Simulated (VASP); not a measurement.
# Al2O3 (R-3c) in VASP: single point with HSE06

Aim: the single point of Al2O3 with HSE06.

All numbers are computed with VASP 6.6.1; they aren't measurements. Logs are shortened: lines on timing, memory, paths and dates and some standing lists are left out, and cuts for length are marked.

## (1) The cell of the first run

Symmetry: R-3c, No. 167, trigonal system. The conventional cell has a = 4.760 Å, b = 4.760 Å, c = 12.996 Å, α = 90.00°, β = 90.00°, γ = 120.00°. Al (site symmetry 3) has 6 O at 1.85 to 1.97 Å within 2.5 Å. Within 2.9 Å of O (site symmetry 2) lie 4 Al at 1.85 to 1.97 Å and 12 O at 2.53 to 2.86 Å.

## (2) Single point, HSE06

POSCAR

```
Al2O3
1.0
    2.3802500000      1.3742379782      4.3318666667
   -2.3802500000      1.3742379782      4.3318666667
    0.0000000000     -2.7484759565      4.3318666667
Al O
4 6
Direct
    0.8521600000      0.8521600000      0.8521600000
    0.6478400000      0.6478400000      0.6478400000
    0.1478400000      0.1478400000      0.1478400000
    0.3521600000      0.3521600000      0.3521600000
    0.0566800000      0.7500000000      0.4433200000
    0.7500000000      0.4433200000      0.0566800000
    0.4433200000      0.0566800000      0.7500000000
    0.9433200000      0.2500000000      0.5566800000
    0.2500000000      0.5566800000      0.9433200000
    0.5566800000      0.9433200000      0.2500000000
```

INCAR.step1

```
SYSTEM = Al2O3
PREC     = Accurate       ! precision mode
ENCUT    = 520            ! plane-wave cutoff, eV
EDIFF    = 1E-5           ! SCF threshold, eV
ISMEAR   = 0              ! smearing method
SIGMA    = 0.01           ! smearing width, eV
LREAL    = .False.        ! projectors in reciprocal space
LASPH    = .True.         ! aspherical terms in the spheres
NELM     = 100            ! most SCF steps
ALGO     = Normal         ! electronic algorithm
ISIF     = 2              ! what is computed and relaxed
LWAVE    = .True.         ! write WAVECAR
NBANDS   = 35             ! bands
GGA      = PE             ! functional
LUSENCCL = .False.
```

INCAR.step2

```
SYSTEM = Al2O3
PREC     = Accurate       ! precision mode
ENCUT    = 520            ! plane-wave cutoff, eV
EDIFF    = 1E-7           ! SCF threshold, eV
ISMEAR   = 0              ! smearing method
SIGMA    = 0.01           ! smearing width, eV
LREAL    = .False.        ! projectors in reciprocal space
LASPH    = .True.         ! aspherical terms in the spheres
NELM     = 100            ! most SCF steps
ALGO     = Normal         ! electronic algorithm
ISIF     = 2              ! what is computed and relaxed
LWAVE    = .False.        ! write WAVECAR
LCHARG   = .True.         ! write CHGCAR
GGA      = PE             ! functional
LHFCALC  = .True.         ! exact exchange
HFSCREEN = 0.2079         ! screening, 1/A
PRECFOCK = Fast         
LELF     = .True.         ! ELF
LVHAR    = .True.       
NBANDS   = 35             ! bands
ISTART   = 1            
LUSENCCL = .False.
```

KPOINTS

```
Automatic mesh
0
Gamma
  3 3 3
  0 0 0
```

Potentials or basis: VASP PAW PBE potentials, release 64 (Al, O).

On the command line:

```console
$ cat potpaw_PBE.64/Al/POTCAR potpaw_PBE.64/O/POTCAR > POTCAR
$ cp INCAR.step1 INCAR
$ mpirun -np 1 vasp_std > vasp.out
$ cp INCAR.step2 INCAR
$ mpirun -np 1 vasp_std > vasp.out
```

OUTCAR:

```text
SYSTEM = Al2O3
   PREC = Accurate
   ENCUT = 520
   EDIFF = 1E-7
   ISMEAR = 0
   LREAL = .False.
   LASPH = .True.
   NELM = 100
   ISIF = 2
   GGA = PE
   LHFCALC = .True.
   HFSCREEN = 0.2079
   PRECFOCK = Fast
   ISTART = 1

 ion  position               nearest neighbor table
   1  0.852  0.852  0.852-   8 1.85   9 1.85  10 1.85   6 1.97   7 1.97   5 1.97   2 2.66   3 2.79
                             3 2.79   3 2.79   2 3.22   2 3.22   2 3.22
   2  0.648  0.648  0.648-   9 1.85   8 1.85  10 1.85   5 1.97   7 1.97   6 1.97   1 2.66   4 2.79
                             4 2.79   4 2.79   1 3.22   1 3.22   1 3.22
   3  0.148  0.148  0.148-   5 1.85   6 1.85   7 1.85   9 1.97  10 1.97   8 1.97   4 2.66   1 2.79
                             1 2.79   1 2.79   4 3.22   4 3.22   4 3.22
   4  0.352  0.352  0.352-   6 1.85   5 1.85   7 1.85   8 1.97  10 1.97   9 1.97   3 2.66   2 2.79
                             2 2.79   2 2.79   3 3.22   3 3.22   3 3.22
   5  0.057  0.750  0.443-   3 1.85   4 1.85   2 1.97   1 1.97
   6  0.750  0.443  0.057-   4 1.85   3 1.85   1 1.97   2 1.97
   7  0.443  0.057  0.750-   3 1.85   4 1.85   1 1.97   2 1.97
   8  0.943  0.250  0.557-   1 1.85   2 1.85   4 1.97   3 1.97
   9  0.250  0.557  0.943-   2 1.85   1 1.85   3 1.97   4 1.97
  10  0.557  0.943  0.250-   1 1.85   2 1.85   3 1.97   4 1.97

  LATTYP: Found a trigonal (rhomboedric) cell.
 ALAT       =     5.1302230849
 COS(alpha) =     0.5694707703

  Lattice vectors:

 A1 = (   2.3802500000,   1.3742379782,   4.3318666667)
 A2 = (  -2.3802500000,   1.3742379782,   4.3318666667)
 A3 = (   0.0000000000,  -2.7484759565,   4.3318666667)

Analysis of symmetry for initial positions (statically):
=====================================================================
 Subroutine PRICEL returns:
 Original cell was already a primitive cell.

 Routine SETGRP: Setting up the symmetry group for a
 trigonal (rhombohedral) supercell.

 Subroutine GETGRP returns: Found 12 space group operations
 (whereof  6 operations were pure point group operations)
 out of a pool of 12 trial point group operations.

The static configuration has the point symmetry S_6 .
 The point group associated with its full space group is D_3d.

Analysis of symmetry for dynamics (positions and initial velocities):
=====================================================================
 Subroutine PRICEL returns:
 Original cell was already a primitive cell.

 Routine SETGRP: Setting up the symmetry group for a
 trigonal (rhombohedral) supercell.

 Subroutine GETGRP returns: Found 12 space group operations
 (whereof  6 operations were pure point group operations)
 out of a pool of 12 trial point group operations.

The dynamic configuration has the point symmetry S_6 .
 The point group associated with its full space group is D_3d.

 Subroutine INISYM returns: Found 12 space group operations
 (whereof  6 operations are pure point group operations),
 and found     1 'primitive' translations

----------------------------------------------------------------------------------------

                                     Primitive cell

  volume of cell :      85.0180

  direct lattice vectors                    reciprocal lattice vectors
     2.380250000  1.374237978  4.331866667     0.210061968  0.121279334  0.076949121
    -2.380250000  1.374237978  4.331866667    -0.210061968  0.121279334  0.076949121
     0.000000000 -2.748475957  4.331866667     0.000000000 -0.242558668  0.076949121

  length of vectors
     5.130223085  5.130223085  5.130223085     0.254471756  0.254471756  0.254471756

  position of ions in fractional coordinates (direct lattice)
     0.852160000  0.852160000  0.852160000
     0.647840000  0.647840000  0.647840000
     0.147840000  0.147840000  0.147840000
     0.352160000  0.352160000  0.352160000
     0.056680000  0.750000000  0.443320000
     0.750000000  0.443320000  0.056680000
     0.443320000  0.056680000  0.750000000
     0.943320000  0.250000000  0.556680000
     0.250000000  0.556680000  0.943320000
     0.556680000  0.943320000  0.250000000

  ion indices of the primitive-cell ions
   primitive index   ion index
                 1           1
                 2           2
                 3           3
                 4           4
                 5           5
                 6           6
                 7           7
                 8           8
                 9           9
                10          10

----------------------------------------------------------------------------------------

 KPOINTS: Automatic mesh

Automatic generation of k-mesh.
 Grid dimensions read from file:
 generate k-points for:    3    3    3

 Generating k-lattice:

  Cartesian coordinates                     Fractional coordinates (reciprocal lattice)
     0.070020656  0.040426445  0.025649707     0.333333333  0.000000000 -0.000000000
    -0.070020656  0.040426445  0.025649707     0.000000000  0.333333333 -0.000000000
     0.000000000 -0.080852889  0.025649707     0.000000000  0.000000000  0.333333333

  Length of vectors
     0.084823919  0.084823919  0.084823919

  Shift w.r.t. Gamma in fractional coordinates (k-lattice)
     0.000000000  0.000000000  0.000000000

 Subroutine IBZKPT returns following result:
 ===========================================

 Found      6 irreducible k-points:

 Following reciprocal coordinates:
            Coordinates               Weight
  0.000000  0.000000  0.000000      1.000000
  0.333333  0.000000  0.000000      6.000000
  0.333333  0.333333  0.000000      6.000000
 -0.333333  0.333333  0.000000      6.000000
  0.333333  0.333333  0.333333      2.000000
 -0.333333  0.333333  0.333333      6.000000
   k-points           NKPTS =      6   k-points in BZ     NKDIM =     27   number of bands    NBANDS=     35
   number of dos      NEDOS =    301   number of ions     NIONS =     10
   total plane-waves  NPLWV =  64000
   dimension x,y,z NGX =    40 NGY =   40 NGZ =   40
   dimension x,y,z NGXF=    80 NGYF=   80 NGZF=   80
   ions per type =               4   6
   NGX,Y,Z   is equivalent  to a cutoff of  12.96, 12.96, 12.96 a.u.
   NGXF,Y,Z  is equivalent  to a cutoff of  25.92, 25.92, 25.92 a.u.
 SYSTEM =  Al2O3
   PREC   = accura    normal or accurate (medium, high low for compatibility)
   ISTART =      1    job   : 0-new  1-cont  2-samecut
   ICHARG =      0    charge: 1-file 2-atom 10-const
   ISPIN  =      1    spin polarized calculation?
   LNONCOLLINEAR =      F non collinear calculations
   LSORBIT =      F    spin-orbit coupling
   LASPH  =      T    aspherical Exc in radial PAW
   ENCUT  =  520.0 eV  38.22 Ry    6.18 a.u.   9.54  9.54  9.54*2*pi/ulx,y,z
   NELM   =    100;   NELMIN=  2; NELMDL=  0     # of ELM steps
   EDIFF  = 0.1E-06   stopping-criterion for ELM
   LREAL  =      F    real-space projection
   EDIFFG = 0.1E-05   stopping-criterion for IOM
   NSW    =      0    number of steps for IOM
   IBRION =     -1    ionic relax: 0-MD 1-quasi-New 2-CG
   NFREE  =      0    steps in history (QN), initial steepest desc. (CG)
   ISIF   =      2    stress and relaxation
   ISYM   =      3    0-nonsym 1-usesym 2-fastsym
   POTIM  = 0.5000    time-step for ionic-motion
   TEBEG  =    0.0;   TEEND  =   0.0 temperature during run
   PSTRESS=    0.0 pullay stress
   NELECT =      48.0000    total number of electrons
   NUPDOWN=      -1.0000    fix difference up-down
   EMIN   =  10.00;   EMAX   =-10.00  energy-range for DOS
   EFERMI =   0.00;   METHOD = LEGACY
   ISMEAR =     0;   SIGMA  =   0.01  broadening in eV -4-tet -1-fermi 0-gaus
   EFERMI_NEDOS =   21; number of points for ismear=-14 and -15
   IALGO  =     38    algorithm
   IMIX   =      1    mixing-type and parameters
     AMIX     =   0.40;   BMIX     =  1.00
     AMIX_MAG =   1.60;   BMIX_MAG =  1.00
  volume/ion in A,a.u.               =       8.50        57.37
  Fermi-wavevector in a.u.,A,eV,Ry     =   1.353064  2.556920 24.909299  1.830782
  Thomas-Fermi vector in A             =   2.480350
   LORBIT       =      0    0 simple, 1 ext, 2 COOP (PROOUT), +10 PAW based schemes
   GGA     = PE    functional components
   LHFCALC =     T    Hartree Fock is set to
   PRECFOCK=fast      Normal, Fast or Accurate (Low or Medium for compatibility)
   ENCUT4O =  -1.0   cutoff for four orbital integrals eV
   NKREDX  =     1    reduce k-point grid by
   NKREDY  =     1    reduce k-point grid by
   NKREDZ  =     1    reduce k-point grid by
   AEXX    =    0.2500 exact exchange contribution
   HFSCREEN=    0.2079 screening length (either q_TF or 0.3 A-1)
   HFSCREENC=   0.2079 screening length for correlation (either q_TF or 0.3 A-1)
   ENCUTFOCK=  -1.0 apply spherical cutoff to Coloumb kernel
   IVDW    =     0    specifies the selected vdW correction
   LEPSILON=     F    determine dielectric tensor
   LRPA    =     F    only Hartree local field effects (RPA)
 non-spin polarized calculation
 Gauss-broadening in eV      SIGMA  =   0.01
  energy-cutoff  :      520.00
  volume of cell :       85.02
 maximum number of plane-waves:      2307
 NGX is ok and might be reduce to    40
  NGX = 20; NGY = 20; NGZ = 20

 number of electron      48.0000013 magnetization

 Free energy of the ion-electron system (eV)
  ---------------------------------------------------
  ext. energy  EPLUGINS =         0.00000000
  ---------------------------------------------------
  free energy    TOTEN  =       -90.26338550 eV

  energy without entropy =      -90.26338550  energy(sigma->0) =      -90.26338550

 E-fermi :   4.9850     XC(G=0):  -9.5752

 val. band max:        4.8623313507   @ k =   0.0000   0.0000   0.0000
 cond. band min:      12.9221658357   @ k =   0.0000   0.0000   0.0000
 fundamental gap:      8.0598344851
 Fermi energy:         4.9849522147

 k-point     1 :       0.0000    0.0000    0.0000
  band No.  band energies     occupation
      1     -16.0366      2.00000
      2     -13.5811      2.00000
      3     -13.2896      2.00000
      4     -13.2896      2.00000
      5     -12.9565      2.00000
      6     -12.9565      2.00000
[... 27 lines left out ...]
     34      20.7907      0.00000
     35      21.7776      0.00000

 k-point     2 :       0.3333    0.0000    0.0000
  band No.  band energies     occupation
      1     -15.4535      2.00000
      2     -14.1383      2.00000
      3     -13.3490      2.00000
      4     -13.3195      2.00000
      5     -13.1795      2.00000
      6     -13.0339      2.00000
[... 27 lines left out ...]
     34      20.4694      0.00000
     35      20.5601      0.00000
[... 112 lines left out ...]
     34      19.9931      0.00000
     35      21.3912      0.00000

 k-point     6 :      -0.3333    0.3333    0.3333
  band No.  band energies     occupation
      1     -14.7460      2.00000
      2     -14.5350      2.00000
      3     -13.9132      2.00000
      4     -13.5162      2.00000
      5     -13.0586      2.00000
      6     -12.9417      2.00000
[... 27 lines left out ...]
     34      19.9561      0.00000
     35      20.5325      0.00000

------------------------ aborting loop because EDIFF is reached ----------------------------------------

  FORCE on cell =-STRESS in cart. coord.  units (eV):
  Direction    XX          YY          ZZ          XY          YZ          ZX
  --------------------------------------------------------------------------------------
  -------------------------------------------------------------------------------------
  Total       -0.5392604     -0.5392604     -0.5374797      0.0000000      0.0000000      0.0000000
  in kB      -10.1624461    -10.1624461    -10.1288882      0.0000000      0.0000000      0.0000000
  external PRESSURE =     -10.1512601 kB  Pullay stress =       0.0000000 kB

 VOLUME and BASIS-vectors are now :
 -----------------------------------------------------------------------------
  energy-cutoff  :      520.00
  volume of cell :       85.02
      direct lattice vectors                 reciprocal lattice vectors
     2.380250000  1.374237978  4.331866667     0.210061968  0.121279334  0.076949121
    -2.380250000  1.374237978  4.331866667    -0.210061968  0.121279334  0.076949121
     0.000000000 -2.748475957  4.331866667     0.000000000 -0.242558668  0.076949121

 POSITION                                       TOTAL-FORCE (eV/Angst)
 -----------------------------------------------------------------------------------
      0.00000     -0.00000     11.07433         0.000000      0.000000     -0.059420
      0.00000     -0.00000      8.41907         0.000000     -0.000000      0.059420
      0.00000     -0.00000      1.92127         0.000000     -0.000000      0.059420
      0.00000     -0.00000      4.57653         0.000000      0.000000     -0.059420
     -1.65027     -0.10988      5.41483        -0.031610     -0.054751      0.000000
      0.72998      1.48412      5.41483        -0.031610      0.054751      0.000000
      0.92030     -1.37424      5.41483         0.063221      0.000000      0.000000
      1.65027      0.10988      7.58077         0.031610      0.054751      0.000000
     -0.72998     -1.48412      7.58077         0.031610     -0.054751      0.000000
     -0.92030      1.37424      7.58077        -0.063221      0.000000      0.000000
 -----------------------------------------------------------------------------------
    total drift:                               -0.000002     -0.000001      0.000000

  FREE ENERGIE OF THE ION-ELECTRON SYSTEM (eV)
  ---------------------------------------------------
  free  energy   TOTEN  =       -90.2633855021 eV

  energy  without entropy=      -90.2633855021  energy(sigma->0) =      -90.26338550
```

Wall time 8.2 min (1 × NVIDIA H100 80GB with 1 thread of AMD EPYC 7R13 (Zen 3), shared host); peak memory 1.3 GiB.

What came out:

| Quantity | Value |
| --- | --- |
| Free energy | -90.2634 eV |
| Pressure | -1.0 GPa |
| Largest force | 0.063 eV/Å |
| Band gap on the k mesh | 8.06 eV |

Forces on the atoms (eV/Å):
```
Al   0.000  0.000 -0.059
Al   0.000  0.000  0.059
Al   0.000  0.000  0.059
Al   0.000  0.000 -0.059
O   -0.032 -0.055  0.000
O   -0.032  0.055  0.000
O    0.063  0.000  0.000
O    0.032  0.055  0.000
O    0.032 -0.055  0.000
O   -0.063  0.000  0.000
```

Caveat: the k points lie up to 0.53 Å⁻¹ apart; the PAW data sets were made with another functional, which shifts forces and pressure a little.
